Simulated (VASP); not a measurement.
# MnBi2Te4: structure and properties in VASP, part 3 of 8

What structure does MnBi2Te4 take at this level, and what are its properties? The start is a cell from a database of measured crystal structures.

VASP 6.6.1, plane waves and PAW; the level of theory is named at each step.

Still holding for the runs below: The cell holds one magnetic atom, so no antiferromagnetic order fits into it. Experiment finds antiferromagnetic order in this phase (below 24.5 K, arxiv:2002.07390), so this ferromagnetic run describes another state. The valence top and the conduction bottom belong to opposite spins.

So far, gap on the k-mesh (eV): step 2 (relaxing cell and atoms (PBEsol + U)) 0.402; step 3 (second relaxation) 0.402.

### Step 4. Single point with fields (PBEsol + U)

Level of this step: PBEsol, DFT+U (Mn d 5 eV), spin-polarised from a ferromagnetic start (one magnetic atom a cell); plane waves and PAW (Mn_pv, Bi_d, Te) (VASP).

The relaxed cell gets a fresh self-consistent run, on a basis set for its own volume, to fix the density and to check the remaining stress.

The input, INCAR:

```
SYSTEM = MnBi2Te4
PREC = Accurate
ENCUT = 400
EDIFF = 1E-06
NELM = 100
ISMEAR = 0
SIGMA = 0.05
LREAL = .FALSE.
ALGO = Normal
GGA = PS
NBANDS = 48
ISPIN = 2
MAGMOM = 4 0 0 0 0 0 0
LDAU = .TRUE.
LDAUTYPE = 2
LDAUL = 2 -1 -1
LDAUU = 5 0 0
LDAUJ = 0 0 0
LDAUPRINT = 1
LASPH = .TRUE.
LMAXMIX = 4
LORBIT = 11
LWAVE = .FALSE.
LCHARG = .TRUE.
ISIF = 2
LELF = .TRUE.
LVHAR = .TRUE.
```

The input, POSCAR:

```
MnBi2Te4
1.0
   -4.3234779363      0.0000000000      0.0000000000
    2.1617389681     -3.7442417255      0.0000000000
    2.1617389681      1.2480805752     13.4519635683
Mn Bi Te
1 2 4
Direct
    0.0000000000      0.0000000000      0.0000000000
    0.8481508342      0.4240754171      0.2722262512
    0.1518491658      0.5759245829      0.7277737488
    0.2674947544      0.1337473772      0.4012421316
    0.7325052456      0.8662526228      0.5987578684
    0.5888545561      0.2944272781      0.8832818342
    0.4111454439      0.7055727219      0.1167181658
```

The input, KPOINTS:

```
Automatic mesh
0
Gamma
6 6 6
0 0 0
```

PAW data sets: Mn_pv, Bi_d and Te (PBE family, release 64).

The run is started by

```sh
$ mpirun -np 4 vasp_std
```

The program printed:

```text
[banner, memory and clock lines left out]
running    4 mpi-ranks, on    1 nodes
 distrk:  each k-point on    4 cores,    1 groups
 distr:  one band on    1 cores,    4 groups

 POSCAR found type information on POSCAR MnBiTe
 POSCAR found :  3 types and       7 ions
 [... a notice as in an earlier step ...]

 LDA part: xc-table for (Slater+PW92), standard interpolation
 POSCAR, INCAR and KPOINTS ok, starting setup
 FFT: planning ... GRIDC
 FFT: planning ... GRID_SOFT
 FFT: planning ... GRID
 WAVECAR not read
 entering main loop
       N       E                     dE             d eps       ncg     rms          rms(c)
DAV:   1     0.585835264969E+03    0.58584E+03   -0.26926E+04  6744   0.112E+03
DAV:   2     0.321707798416E+02   -0.55366E+03   -0.53012E+03  6312   0.332E+02
DAV:   3    -0.280288458782E+02   -0.60200E+02   -0.58174E+02  7552   0.125E+02
DAV:   4    -0.307480368119E+02   -0.27192E+01   -0.27050E+01  7208   0.280E+01
DAV:   5    -0.308705511891E+02   -0.12251E+00   -0.12250E+00  8624   0.593E+00    0.125E+01
DAV:   6    -0.313669162325E+02   -0.49637E+00   -0.11309E+01  6664   0.249E+01    0.137E+01
DAV:   7    -0.318531388498E+02   -0.48622E+00   -0.17799E+00  6984   0.559E+00    0.706E+00
DAV:   8    -0.318393742496E+02    0.13765E-01   -0.19533E-01  7584   0.273E+00    0.387E+00
DAV:   9    -0.318543296457E+02   -0.14955E-01   -0.58477E-02  6792   0.108E+00    0.120E+00
DAV:  10    -0.318561422554E+02   -0.18126E-02   -0.70100E-03  7536   0.532E-01    0.462E-01
DAV:  11    -0.318573906977E+02   -0.12484E-02   -0.14168E-03  7200   0.184E-01    0.190E-01
DAV:  12    -0.318579569377E+02   -0.56624E-03   -0.43338E-04  7136   0.899E-02    0.967E-02
DAV:  13    -0.318581738237E+02   -0.21689E-03   -0.22679E-04  6952   0.567E-02    0.388E-02
DAV:  14    -0.318582029029E+02   -0.29079E-04   -0.20172E-05  7336   0.215E-02    0.266E-02
DAV:  15    -0.318582336759E+02   -0.30773E-04   -0.15099E-05  6800   0.133E-02    0.158E-02
DAV:  16    -0.318582451346E+02   -0.11459E-04   -0.68672E-06  6824   0.904E-03    0.794E-03
DAV:  17    -0.318582466238E+02   -0.14892E-05   -0.78357E-07  4576   0.361E-03    0.504E-03
DAV:  18    -0.318582472827E+02   -0.65884E-06   -0.46722E-07  4800   0.290E-03
   1 F= -.31858247E+02 E0= -.31858247E+02  d E =-.129895E-10  mag=     5.0003
```

Wall time 2.8 min (4 MPI ranks of Intel Xeon Platinum 8375C at 2.90GHz (Ice Lake), shared host); peak memory 1.1 GiB; 11 min of CPU time.

OUTCAR, selected parts (step 4):

```text
The static configuration has the point symmetry D_3d.

 Found     32 irreducible k-points:

   NELECT =      67.0000    total number of electrons

atom =   1  type =  1  l = 2

 onsite density matrix

spin component  1

spin component  2

 occupancies and eigenvectors

  o =  0.0110  v =  0.0000  0.0000  0.0000  0.0000  0.0000 -0.0000  0.0000 -1.0000  0.0000 -0.0000      0.0000  0.0000  0.0000  0.0000  0.0000  0.0000  0.0000  0.0000  0.0000  0.0000
  o =  0.0113  v =  0.0000  0.0000  0.0000  0.0000  0.0000 -0.5264 -0.4518 -0.0000  0.3948  0.6024      0.0000  0.0000  0.0000  0.0000  0.0000  0.0000  0.0000  0.0000  0.0000  0.0000
  o =  0.0113  v =  0.0000  0.0000  0.0000  0.0000  0.0000 -0.6024  0.3948  0.0000  0.4518 -0.5264      0.0000  0.0000  0.0000  0.0000  0.0000  0.0000  0.0000  0.0000  0.0000  0.0000
  o =  0.0724  v =  0.0000  0.0000  0.0000  0.0000  0.0000  0.1217 -0.7834  0.0000  0.1623 -0.5875      0.0000  0.0000  0.0000  0.0000  0.0000  0.0000  0.0000  0.0000  0.0000  0.0000
  o =  0.0724  v =  0.0000  0.0000  0.0000  0.0000  0.0000 -0.5875 -0.1623  0.0000 -0.7834 -0.1217      0.0000  0.0000  0.0000  0.0000  0.0000  0.0000  0.0000  0.0000  0.0000  0.0000
  o =  0.9336  v =  0.5760  0.3906  0.0000 -0.3633 -0.6193  0.0000  0.0000  0.0000  0.0000  0.0000      0.0000  0.0000  0.0000  0.0000  0.0000  0.0000  0.0000  0.0000  0.0000  0.0000
  o =  0.9336  v =  0.6193 -0.3633  0.0000 -0.3906  0.5760  0.0000  0.0000  0.0000  0.0000  0.0000      0.0000  0.0000  0.0000  0.0000  0.0000  0.0000  0.0000  0.0000  0.0000  0.0000
  o =  0.9343  v =  0.0000 -0.0000 -1.0000 -0.0000  0.0000  0.0000  0.0000  0.0000  0.0000  0.0000      0.0000  0.0000  0.0000  0.0000  0.0000  0.0000  0.0000  0.0000  0.0000  0.0000
  o =  0.9441  v =  0.1312 -0.8198  0.0000  0.2081 -0.5171  0.0000  0.0000  0.0000  0.0000  0.0000      0.0000  0.0000  0.0000  0.0000  0.0000  0.0000  0.0000  0.0000  0.0000  0.0000
  o =  0.9441  v = -0.5171 -0.2081  0.0000 -0.8198 -0.1312  0.0000  0.0000  0.0000  0.0000  0.0000      0.0000  0.0000  0.0000  0.0000  0.0000  0.0000  0.0000  0.0000  0.0000  0.0000

 E-fermi :   6.5469

  Total       -0.0406958     -0.0406958     -0.0611454     -0.0000000     -0.0000000      0.0000000
  in kB       -0.2994177     -0.2994177     -0.4498750     -0.0000000     -0.0000000      0.0000000
  external PRESSURE =      -0.3495701 kB  Pullay stress =       0.0000000 kB

 POSITION                                       TOTAL-FORCE (eV/Angst)
 -----------------------------------------------------------------------------------
      0.00000      0.00000      0.00000        -0.000000     -0.000000      0.000000
     -2.16174     -1.24808      3.66198         0.000000     -0.000000     -0.005676
      2.16174     -1.24808      9.78999        -0.000000      0.000000      0.005676
     -0.00000      0.00000      5.39749        -0.000000      0.000000      0.001602
     -0.00000     -2.49616      8.05447         0.000000     -0.000000     -0.001602
      0.00000     -0.00000     11.88188        -0.000000      0.000000      0.000124
     -0.00000     -2.49616      1.57009         0.000000     -0.000000     -0.000124
 -----------------------------------------------------------------------------------
    total drift:                               -0.000000      0.000000     -0.000000

  FREE ENERGIE OF THE ION-ELECTRON SYSTEM (eV)
  ---------------------------------------------------
  free  energy   TOTEN  =       -31.8582472827 eV

  energy  without entropy=      -31.8582472826  energy(sigma->0) =      -31.85824728

[... 25 parts as in an earlier step ...]
```

With spin, VASP writes an ELF for each channel.

This step gave:

| Quantity | Value |
| --- | --- |
| electronic steps | 18 |

Valence electrons inside each PAW sphere by angular momentum. Sphere charges, by row:

| atom | s (e) | p (e) | d (e) | tot (e) |
| --- | --- | --- | --- | --- |
| Mn1 | 0.244 | 6.156 | 4.852 | 11.25 |
| Bi2 | 1.593 | 1.141 | 9.949 | 12.68 |
| Bi3 | 1.593 | 1.141 | 9.949 | 12.68 |
| Te4 | 1.406 | 1.913 | 0.027 | 3.346 |
| Te5 | 1.406 | 1.913 | 0.027 | 3.346 |
| Te6 | 1.371 | 2.02 | 0.023 | 3.414 |
| Te7 | 1.371 | 2.02 | 0.023 | 3.414 |

Spin density in the ac plane of the conventional cell at fractional y = 0.000, with atoms of Mn and Bi and Te within 0.2 Å of it.

Ten even steps from '_' (0.0 e/Å³) to '@' (2.1 e/Å³), each cell a mean:
```
**--..__________________..++
____________________________
____________________________
____________________________
____________________________
____________________________
____________________________
____________________________
____________________________
____________________________
____________________________
____________________________
____________________________
____________________________
____________________________
____________________________
____________________________
____________________________
____________________________
____________________________
____________________________
____________________________
____________________________
@@++..__________________::##
```
Columns run along a (4.3 Å), rows up along c (40.4 Å), edges of the conventional cell, whose origin can differ from the input's. Atoms in or near the plane, at fractional coordinates: Mn at (0.00, 0.00), Bi at (0.00, 0.42), Bi at (0.00, 0.58), Te at (0.00, 0.13), Te at (0.00, 0.87), Te at (0.00, 0.29), Te at (0.00, 0.71).

Valence density in the ac plane of the conventional cell at fractional y = 0.000, with atoms of Mn and Bi and Te within 0.2 Å of it. It is the smooth field of the valence electrons, not physical close to the nuclei.

Ten steps, logarithmic in the rise over the least value, from '0' (0.03 × 1e0 e/Å³) to '9' (5.20 × 1e0 e/Å³), each cell a mean:
```
97522223222368
00012233321000
33332222223333
23432100123443
00012233221100
00012333321100
33432211123443
23432211123443
00012333321100
77532222222467
98643222223579
00011222221000
00112233221100
99743222223589
66432222222356
00012233321100
23443211123443
33332222223343
00012333321100
11111223221111
13443100123443
33332222222333
00012233321100
98532222222479
```
Columns run along a (4.3 Å), rows up along c (40.4 Å), edges of the conventional cell, whose origin can differ from the input's. Atoms in or near the plane, at fractional coordinates: Mn at (0.00, 0.00), Bi at (0.00, 0.42), Bi at (0.00, 0.58), Te at (0.00, 0.13), Te at (0.00, 0.87), Te at (0.00, 0.29), Te at (0.00, 0.71).

ELF of up spins in the ac plane of the conventional cell at fractional y = 0.000, with atoms of Mn and Bi and Te within 0.2 Å of it. It is the smooth field of the valence electrons, not physical close to the nuclei.

Ten even steps from '0' (0.05) to '9' (0.83), each cell a mean:
```
11224566643221
00013455532100
67664322345677
99986300147999
11124678753111
00013455432100
88875311246788
88875211136788
00024556543100
33433444433343
43444444444444
00024566653100
00124677653100
44544333334544
33334455543333
00123455442100
88985311247898
77764321235678
00013455542100
21124577653112
89996300158999
66554333334566
00013555542100
11223455542221
```
Columns run along a (4.3 Å), rows up along c (40.4 Å), edges of the conventional cell, whose origin can differ from the input's. Atoms in or near the plane, at fractional coordinates: Mn at (0.00, 0.00), Bi at (0.00, 0.42), Bi at (0.00, 0.58), Te at (0.00, 0.13), Te at (0.00, 0.87), Te at (0.00, 0.29), Te at (0.00, 0.71).

In this run the pressure is -0.03 GPa, small enough to go on.

(Part 3 of 8 ends here.)

[Lines on the potential files, build, host, timing and source positions are cut from VASP's logs without a mark.]

[Logs are printed without paths, hosts, clocks, repeated set-up lines and the standing remarks that a program may print on its own settings, such as how far it seeks lower states.]

[Hosts, paths, dates, database ids (printed as entryN), source tags and the programs' standing remarks are cut or masked in the printed files.]

[A measured line is paired with the nearest computed mode of its activity, which favours agreement.]

[In band tables of VASP the shares of atoms and orbitals are scaled to a sum of 1 inside the atoms' spheres.]
